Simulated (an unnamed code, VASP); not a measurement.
# Cross-check of Cu3N between VASP and the unnamed code, part 2 of 2

Wanted: the spread between two codes on one cell, functional and k mesh. The cell is taken from a series of runs on this material, whose earlier steps may have relaxed, scaled, displaced or heated it; both programs get it as it stands.

VASP 6.6.1 and the unnamed code.

So far: The starting structure; the unnamed code: zone-centre phonons, PBE.

### 3. VASP: zone-centre phonons, PBE

Level of this step: PBE, no spin polarisation; plane waves and PAW (Cu, N) (VASP).

The same cell, functional, mesh and smearing now go to VASP, with its own data sets.

Lines of VASP's logs that name or quote its potential files are left out.

File INCAR:

```
SYSTEM = Cu3N
PREC = Accurate
ENCUT = 600
EDIFF = 1E-08
NELM = 120
ISMEAR = 1
SIGMA = 0.2
LREAL = .FALSE.
ALGO = Normal
GGA = PE
NBANDS = 25
LASPH = .TRUE.
LORBIT = 11
LWAVE = .FALSE.
LCHARG = .FALSE.
ISIF = 2
IBRION = 8
GGA_COMPAT = .FALSE.
EFERMI = MIDGAP
KPAR = 2
```

File POSCAR:

```
Cu3N
1.0
    3.8277851137      0.0000000000      0.0000000000
    0.0000000000      3.8277851137      0.0000000000
    0.0000000000      0.0000000000      3.8277851137
Cu N
3 1
Direct
    0.5000000000      0.0000000000      0.0000000000
    0.0000000000      0.5000000000      0.0000000000
    0.0000000000      0.0000000000      0.5000000000
    0.0000000000      0.0000000000      0.0000000000
```

File KPOINTS:

```
Automatic mesh
0
Gamma
12 12 12
0 0 0
```

Potentials, in the order of the species: Cu and N (PBE family, release 64).

On the command line:

```
mpirun -np 2 vasp_std
```

Numbers of over 12 decimals in the logs are rounded to 6 here.

The log of the run:

```text
[banner, memory and clock lines left out]
running    2 mpi-ranks, on    1 nodes
 distrk:  each k-point on    1 cores,    2 groups
 distr:  one band on    1 cores,    1 groups

 POSCAR found type information on POSCAR CuN
 POSCAR found :  2 types and       4 ions
 LDA part: xc-table for (Slater+PW92), standard interpolation
 POSCAR, INCAR and KPOINTS ok, starting setup
 FFT: planning ... GRIDC
 FFT: planning ... GRID_SOFT
 FFT: planning ... GRID
 WAVECAR not read
 entering main loop
       N       E                     dE             d eps       ncg     rms          rms(c)
DAV:   1     0.303131730971E+03    0.30313E+03   -0.19281E+04  4216   0.267E+03
DAV:   2     0.140708985761E+02   -0.28906E+03   -0.27826E+03  4210   0.404E+02
DAV:   3    -0.215452089881E+02   -0.35616E+02   -0.34290E+02  5838   0.173E+02
DAV:   4    -0.229626948478E+02   -0.14175E+01   -0.14055E+01  6031   0.364E+01
DAV:   5    -0.229763836074E+02   -0.13689E-01   -0.13680E-01  5822   0.368E+00    0.156E+01
DAV:   6    -0.207224070365E+02    0.22540E+01   -0.41466E+01  5639   0.144E+02    0.101E+01
DAV:   7    -0.183903462508E+02    0.23321E+01   -0.10162E+01  5046   0.814E+01    0.256E+00
DAV:   8    -0.184174137859E+02   -0.27068E-01   -0.74470E-01  5201   0.670E+00    0.144E+00
DAV:   9    -0.183928709696E+02    0.24543E-01   -0.39410E-02  5547   0.284E+00    0.302E-01
DAV:  10    -0.183920314838E+02    0.83949E-03   -0.10971E-02  5894   0.172E+00    0.135E-01
DAV:  11    -0.183918186010E+02    0.21288E-03   -0.17619E-03  6522   0.807E-01    0.538E-02
DAV:  12    -0.183917749558E+02    0.43645E-04   -0.28973E-04  6694   0.190E-01    0.113E-02
DAV:  13    -0.183917774924E+02   -0.25366E-05   -0.32792E-05  5551   0.572E-02    0.780E-03
DAV:  14    -0.183917777493E+02   -0.25692E-06   -0.58306E-06  5903   0.241E-02    0.416E-03
DAV:  15    -0.183917774290E+02    0.32036E-06   -0.17604E-06  5375   0.232E-02    0.191E-03
DAV:  16    -0.183917774709E+02   -0.41885E-07   -0.12127E-07  5229   0.536E-03    0.114E-03
DAV:  17    -0.183917774559E+02    0.14926E-07   -0.43923E-08  5095   0.189E-03    0.316E-04
DAV:  18    -0.183917774586E+02   -0.26421E-08   -0.52453E-09  2309   0.137E-03
   1 F= -.18391777E+02 E0= -.18392354E+02  d E =0.172957E-02
 Linear response reoptimize wavefunctions to high precision
DAV:   1    -0.183917774577E+02    0.85220E-09   -0.72909E-09  3769   0.725E-04
DAV:   2    -0.183917774577E+02   -0.18190E-11   -0.35718E-10  2207   0.197E-04
 Linear response DOF=           3
 Linear response progress:
  Degree of freedom:   1/  3
       N       E                     dE             d eps       ncg     rms          rms(c)
RMM:   1    -0.247176940526E+00   -0.24718E+00   -0.27585E-01 15013   0.655E+00
RMM:   2    -0.240581891911E+00    0.65950E-02   -0.11550E-02 12225   0.161E+00    0.106E-01
RMM:   3    -0.241625119337E+00   -0.10432E-02   -0.33298E-03 14624   0.478E-01    0.665E-02
RMM:   4    -0.241998840149E+00   -0.37372E-03   -0.14929E-04 13870   0.120E-01    0.140E-02
RMM:   5    -0.242127455886E+00   -0.12862E-03   -0.28277E-05 15265   0.390E-02    0.379E-03
RMM:   6    -0.242153861514E+00   -0.26406E-04   -0.98071E-07 12562   0.119E-02    0.238E-03
RMM:   7    -0.242183718718E+00   -0.29857E-04    0.53753E-07 12714   0.789E-03    0.614E-04
RMM:   8    -0.242182606699E+00    0.11120E-05   -0.72925E-07 14559   0.330E-03    0.283E-04
RMM:   9    -0.242181517616E+00    0.10891E-05    0.92771E-09 14613   0.117E-03    0.177E-04
RMM:  10    -0.242180532283E+00    0.98533E-06   -0.10835E-07 15361   0.641E-04    0.453E-05
RMM:  11    -0.242180455782E+00    0.76500E-07   -0.52767E-08 14804   0.314E-04    0.228E-05
RMM:  12    -0.242180505944E+00   -0.50162E-07   -0.48669E-08 16242   0.236E-04    0.389E-06
RMM:  13    -0.242180532279E+00   -0.26335E-07   -0.51163E-08 15989   0.199E-04    0.282E-06
RMM:  14    -0.242180532137E+00    0.14186E-09   -0.49148E-08 16431   0.192E-04    0.517E-07
 first order change of Fermi-energy   0.13934E-02
 force on displaced ion       1 direction 1 : -19.739   0.000  -0.000
 Linear response progress:
  Degree of freedom:   2/  3
       N       E                     dE             d eps       ncg     rms          rms(c)
RMM:   1    -0.245767611305E+00   -0.24577E+00   -0.15277E-01 25188   0.455E+00
RMM:   2    -0.243644519232E+00    0.21231E-02   -0.85867E-03 21410   0.126E+00    0.155E-01
RMM:   3    -0.244019981117E+00   -0.37546E-03   -0.22660E-03 25899   0.361E-01    0.100E-01
RMM:   4    -0.244463232383E+00   -0.44325E-03   -0.33289E-04 25292   0.141E-01    0.137E-02
RMM:   5    -0.244398111728E+00    0.65121E-04   -0.17037E-05 25668   0.303E-02    0.638E-03
RMM:   6    -0.244397992116E+00    0.11961E-06   -0.16756E-06 22847   0.130E-02    0.216E-03
RMM:   7    -0.244395458602E+00    0.25335E-05   -0.54620E-08 22284   0.851E-03    0.702E-04
RMM:   8    -0.244388111300E+00    0.73473E-05   -0.27631E-07 27713   0.310E-03    0.300E-04
RMM:   9    -0.244384201051E+00    0.39102E-05    0.33173E-08 25828   0.898E-04    0.138E-04
RMM:  10    -0.244383212947E+00    0.98810E-06   -0.46164E-08 24437   0.446E-04    0.582E-05
RMM:  11    -0.244383118390E+00    0.94557E-07    0.27729E-09 26764   0.408E-04    0.823E-05
RMM:  12    -0.244382987533E+00    0.13086E-06   -0.36103E-08 25108   0.254E-04    0.389E-05
RMM:  13    -0.244382910311E+00    0.77222E-07   -0.33195E-08 27924   0.237E-04    0.899E-06
RMM:  14    -0.244382992351E+00   -0.82041E-07   -0.31295E-08 29089   0.176E-04    0.680E-06
RMM:  15    -0.244383088737E+00   -0.96385E-07   -0.32696E-08 27768   0.160E-04    0.303E-06
RMM:  16    -0.244383096758E+00   -0.80212E-08   -0.34007E-08 30109   0.158E-04    0.386E-07
 first order change of Fermi-energy   0.58480E-04
 force on displaced ion       1 direction 2 :   0.000  -1.848   0.000
 Linear response progress:
  Degree of freedom:   3/  3
       N       E                     dE             d eps       ncg     rms          rms(c)
RMM:   1    -0.248845343172E+00   -0.24885E+00    0.16559E-01 19018   0.423E+00
RMM:   2    -0.234612641449E+00    0.14233E-01   -0.33377E-02 12365   0.197E+00    0.139E-01
RMM:   3    -0.236763960299E+00   -0.21513E-02   -0.97531E-03 15117   0.582E-01    0.525E-02
RMM:   4    -0.237424550824E+00   -0.66059E-03   -0.40445E-04 14760   0.142E-01    0.218E-02
RMM:   5    -0.237790909915E+00   -0.36636E-03   -0.71521E-05 15291   0.587E-02    0.750E-03
RMM:   6    -0.237740993873E+00    0.49916E-04   -0.79941E-06 12990   0.240E-02    0.414E-03
RMM:   7    -0.237702915605E+00    0.38078E-04   -0.10486E-07 12657   0.157E-02    0.110E-03
RMM:   8    -0.237713442265E+00   -0.10527E-04   -0.68318E-07 15126   0.616E-03    0.601E-04
RMM:   9    -0.237717919177E+00   -0.44769E-05   -0.14089E-07 13864   0.202E-03    0.342E-04
RMM:  10    -0.237717634918E+00    0.28426E-06   -0.39287E-08 14696   0.118E-03    0.137E-04
RMM:  11    -0.237715741428E+00    0.18935E-05   -0.61358E-08 12909   0.698E-04    0.451E-05
RMM:  12    -0.237715326373E+00    0.41506E-06   -0.38461E-08 16342   0.389E-04    0.156E-05
RMM:  13    -0.237715373753E+00   -0.47380E-07   -0.45900E-08 16039   0.226E-04    0.680E-06
RMM:  14    -0.237715390918E+00   -0.17166E-07   -0.41023E-08 16258   0.194E-04    0.214E-06
RMM:  15    -0.237715387214E+00    0.37046E-08   -0.39319E-08 16668   0.190E-04    0.717E-07
 first order change of Fermi-energy  -0.14395E-02
 force on displaced ion       4 direction 1 : -16.888   0.000  -0.000
 Linear response finished
```

Parts of OUTCAR (step 3):

```text
ion  position               nearest neighbor table
   1  0.500  0.000  0.000-   4 1.91   4 1.91   2 2.71   3 2.71   2 2.71   2 2.71   3 2.71   3 2.71
                             3 2.71   2 2.71
   2  0.000  0.500  0.000-   4 1.91   4 1.91   1 2.71   3 2.71   1 2.71   3 2.71   3 2.71   3 2.71
                             1 2.71   1 2.71
   3  0.000  0.000  0.500-   4 1.91   4 1.91   1 2.71   1 2.71   2 2.71   2 2.71   2 2.71   2 2.71
                             1 2.71   1 2.71
   4  0.000  0.000  0.000-   1 1.91   2 1.91   3 1.91   3 1.91   2 1.91   1 1.91

  LATTYP: Found a simple cubic cell.
 ALAT       =     3.8277851137

 Subroutine GETGRP returns: Found 48 space group operations
 (whereof 48 operations were pure point group operations)

The static configuration has the point symmetry O_h .

 Found     84 irreducible k-points:

   k-points           NKPTS =     84   k-points in BZ     NKDIM =     84   number of bands    NBANDS=     25

   dimension x,y,z NGX =    32 NGY =   32 NGZ =   32
   dimension x,y,z NGXF=    64 NGYF=   64 NGZF=   64

   ENCUT  =  600.0 eV  44.10 Ry    6.64 a.u.   7.65  7.65  7.65*2*pi/ulx,y,z

   NELECT =      38.0000    total number of electrons

 k-points in reciprocal lattice and weights: Automatic mesh
   0.00000000  0.00000000  0.00000000       0.001
   0.08333333  0.00000000  0.00000000       0.003
   0.16666667  0.00000000  0.00000000       0.003
   0.25000000  0.00000000  0.00000000       0.003
   0.33333333  0.00000000  0.00000000       0.003
   0.41666667  0.00000000  0.00000000       0.003
   0.50000000  0.00000000  0.00000000       0.002
   0.08333333  0.08333333  0.00000000       0.007
   0.16666667  0.08333333  0.00000000       0.014
[...]
0.50000000  0.50000000  0.41666667       0.003
   0.50000000  0.50000000  0.50000000       0.001

 average (electrostatic) potential at core
       1 -66.4728       2 -66.4728       3 -66.4728       4 -65.0462

  Total        0.1740672      0.1740672      0.1740672      0.0000000      0.0000000      0.0000000
  in kB        4.9726168      4.9726168      4.9726168      0.0000000      0.0000000      0.0000000
  external PRESSURE =       4.9726168 kB  Pullay stress =       0.0000000 kB

  energy-cutoff  :      600.00
  volume of cell :       56.08
      direct lattice vectors                 reciprocal lattice vectors
     3.827785114  0.000000000  0.000000000     0.261247685  0.000000000  0.000000000
     0.000000000  3.827785114  0.000000000     0.000000000  0.261247685  0.000000000
     0.000000000  0.000000000  3.827785114     0.000000000  0.000000000  0.261247685

 POSITION                                       TOTAL-FORCE (eV/Angst)
 -----------------------------------------------------------------------------------
      1.91389      0.00000      0.00000         0.000000      0.000000      0.000000
      0.00000      1.91389      0.00000         0.000000      0.000000      0.000000
      0.00000      0.00000      1.91389         0.000000      0.000000      0.000000
      0.00000      0.00000      0.00000         0.000000      0.000000      0.000000
 -----------------------------------------------------------------------------------
    total drift:                                0.000000      0.000000     -0.000000

 Eigenvectors and eigenvalues of the dynamical matrix
 ----------------------------------------------------

   1 f  =   18.945426 THz   119.037625 2PiTHz  631.951403 cm-1    78.351953 meV
             X         Y         Z           dx          dy          dz
      1.913893  0.000000  0.000000     0.064940    0.002900   -0.000000
      0.000000  1.913893  0.000000    -0.000443   -0.424971   -0.000000
      0.000000  0.000000  1.913893    -0.000443    0.002900    0.000000
      0.000000  0.000000  0.000000    -0.136385    0.892505    0.000000

   2 f  =   18.945426 THz   119.037625 2PiTHz  631.951403 cm-1    78.351953 meV
             X         Y         Z           dx          dy          dz
      1.913893  0.000000  0.000000    -0.000000   -0.000000    0.002934
      0.000000  1.913893  0.000000     0.000000    0.000000    0.002934
      0.000000  0.000000  1.913893     0.000000   -0.000000   -0.429904
      0.000000  0.000000  0.000000     0.000000   -0.000000    0.902865

   3 f  =   18.945426 THz   119.037625 2PiTHz  631.951403 cm-1    78.351953 meV
             X         Y         Z           dx          dy          dz
      1.913893  0.000000  0.000000    -0.424971    0.000443    0.000000
      0.000000  1.913893  0.000000     0.002900   -0.064940   -0.000000
      0.000000  0.000000  1.913893     0.002900    0.000443    0.000000
      0.000000  0.000000  0.000000     0.892505    0.136385    0.000000

   4 f  =    4.362093 THz    27.407839 2PiTHz  145.503762 cm-1    18.040159 meV
             X         Y         Z           dx          dy          dz
      1.913893  0.000000  0.000000     0.182376   -0.421494   -0.000109
      0.000000  1.913893  0.000000    -0.112101    0.685724   -0.000109
      0.000000  0.000000  1.913893    -0.112101   -0.421494    0.000178
      0.000000  0.000000  0.000000     0.087568    0.329250    0.000086

   5 f  =    4.362093 THz    27.407839 2PiTHz  145.503762 cm-1    18.040159 meV
             X         Y         Z           dx          dy          dz
      1.913893  0.000000  0.000000    -0.684327   -0.111866   -0.027849
      0.000000  1.913893  0.000000     0.420636    0.181993   -0.027849
      0.000000  0.000000  1.913893     0.420636   -0.111866    0.045307
      0.000000  0.000000  0.000000    -0.328580    0.087384    0.021754

   6 f  =    4.362093 THz    27.407839 2PiTHz  145.503762 cm-1    18.040159 meV
             X         Y         Z           dx          dy          dz
      1.913893  0.000000  0.000000    -0.043739   -0.007264    0.435257
      0.000000  1.913893  0.000000     0.026885    0.011817    0.435257
      0.000000  0.000000  1.913893     0.026885   -0.007264   -0.708114
      0.000000  0.000000  0.000000    -0.021001    0.005674   -0.340001

   7 f  =    2.640349 THz    16.589799 2PiTHz   88.072547 cm-1    10.919599 meV
             X         Y         Z           dx          dy          dz
      1.913893  0.000000  0.000000    -0.000000    0.693608   -0.102124
      0.000000  1.913893  0.000000     0.092079   -0.000000    0.102124
      0.000000  0.000000  1.913893    -0.092079   -0.693608    0.000000
      0.000000  0.000000  0.000000    -0.000000   -0.000000   -0.000000

   8 f  =    2.640349 THz    16.589799 2PiTHz   88.072547 cm-1    10.919599 meV
             X         Y         Z           dx          dy          dz
      1.913893  0.000000  0.000000     0.000000   -0.090996    0.014093
      0.000000  1.913893  0.000000     0.701086    0.000000   -0.014093
      0.000000  0.000000  1.913893    -0.701086    0.090996   -0.000000
      0.000000  0.000000  0.000000     0.000000    0.000000    0.000000

   9 f  =    2.640349 THz    16.589799 2PiTHz   88.072547 cm-1    10.919599 meV
             X         Y         Z           dx          dy          dz
      1.913893  0.000000  0.000000     0.000000    0.103089    0.699551
      0.000000  1.913893  0.000000    -0.000682    0.000000   -0.699551
      0.000000  0.000000  1.913893     0.000682   -0.103089   -0.000000
      0.000000  0.000000  0.000000    -0.000000    0.000000    0.000000

  10 f/i=    0.007285 THz     0.045775 2PiTHz    0.243010 cm-1     0.030129 meV
             X         Y         Z           dx          dy          dz
      1.913893  0.000000  0.000000    -0.089097    0.003350    0.549424
      0.000000  1.913893  0.000000    -0.088819    0.003360    0.549424
      0.000000  0.000000  1.913893    -0.088819    0.003350    0.551140
      0.000000  0.000000  0.000000    -0.041847    0.001578    0.258857

  11 f/i=    0.007285 THz     0.045775 2PiTHz    0.243010 cm-1     0.030129 meV
             X         Y         Z           dx          dy          dz
      1.913893  0.000000  0.000000     0.090727   -0.548875    0.017968
      0.000000  1.913893  0.000000     0.090444   -0.550589    0.017968
      0.000000  0.000000  1.913893     0.090444   -0.548875    0.018024
      0.000000  0.000000  0.000000     0.042612   -0.258599    0.008465

  12 f/i=    0.007285 THz     0.045775 2PiTHz    0.243010 cm-1     0.030129 meV
             X         Y         Z           dx          dy          dz
      1.913893  0.000000  0.000000     0.543631    0.092151    0.087047
      0.000000  1.913893  0.000000     0.541939    0.092439    0.087047
      0.000000  0.000000  1.913893     0.541939    0.092151    0.087319
      0.000000  0.000000  0.000000     0.255331    0.043416    0.041012

 ELASTIC MODULI CONTR FROM IONIC RELAXATION (kBar)
 Direction    XX          YY          ZZ          XY          YZ          ZX
 --------------------------------------------------------------------------------
 XX           0.0000      0.0000      0.0000      0.0000      0.0000      0.0000
 YY           0.0000      0.0000      0.0000      0.0000      0.0000      0.0000
 ZZ           0.0000      0.0000      0.0000      0.0000      0.0000      0.0000
 XY           0.0000      0.0000      0.0000      0.0000      0.0000      0.0000
 YZ           0.0000      0.0000      0.0000      0.0000      0.0000      0.0000
 ZX           0.0000      0.0000      0.0000      0.0000      0.0000      0.0000
 --------------------------------------------------------------------------------
```

This run has no spin polarisation, so a moment on Cu, if there is one, isn't seen. Methfessel-Paxton smearing is not meant for a cell with a gap.

### 4. Side by side

Known differences besides the potentials themselves: the data sets hold 62 valence electrons in the unnamed code (on its PAW soft_1 files) and 38 in VASP; the cutoff is 420 eV in the unnamed code and 600 eV in VASP. Total energies have different zeros and are not compared.

Compared:

| quantity | unnamed code | VASP | difference |
| --- | --- | --- | --- |
| optical mode 1 to 3 (cm⁻¹) | 87.7 | 88.1 | -0.42 % |
| optical mode 4 to 6 (cm⁻¹) | 144.6 | 145.5 | -0.65 % |
| optical mode 7 to 9 (cm⁻¹) | 625.2 | 632.0 | -1.07 % |

Modes are paired by rising frequency, not by their patterns, so a pair may set unlike modes beside each other; they are those without the splitting of longitudinal modes.

### 5. Outcome

| Item | Value |
| --- | --- |
| r.m.s. difference of the optical zone-centre modes, each program's sorted by frequency (zone-centre phonons, PBE) | 3.9 cm⁻¹ |
| difference in optical mode 7 to 9 (zone-centre phonons, PBE) | -1.1 % |

In words: The r.m.s. difference of the optical zone-centre modes, each program's sorted by frequency is 3.9 cm⁻¹ (zone-centre phonons, PBE). The data sets hold unlike numbers of valence electrons (62 in the unnamed code and 38 in VASP), so part of the differences may come from the potentials. Among the rows given in per cent, the largest difference of the zone-centre phonons, PBE pair is in optical mode 7 to 9, -1.1 %. Such differences can come from data sets, numerical settings and the points named under the comparisons, not from the functional's error against experiment.

[Lines on the potential files, build, host, timing and source positions are cut from VASP's logs without a mark.]

[Logs are printed without paths, hosts, clocks, repeated set-up lines and the standing remarks that a program may print on its own settings, such as how far it seeks lower states.]

[Hosts, paths, dates, database ids (printed as entryN), source tags and the programs' standing remarks are cut or masked in the printed files.]

[VASP runs that did not converge can be left out without a line of their own.]
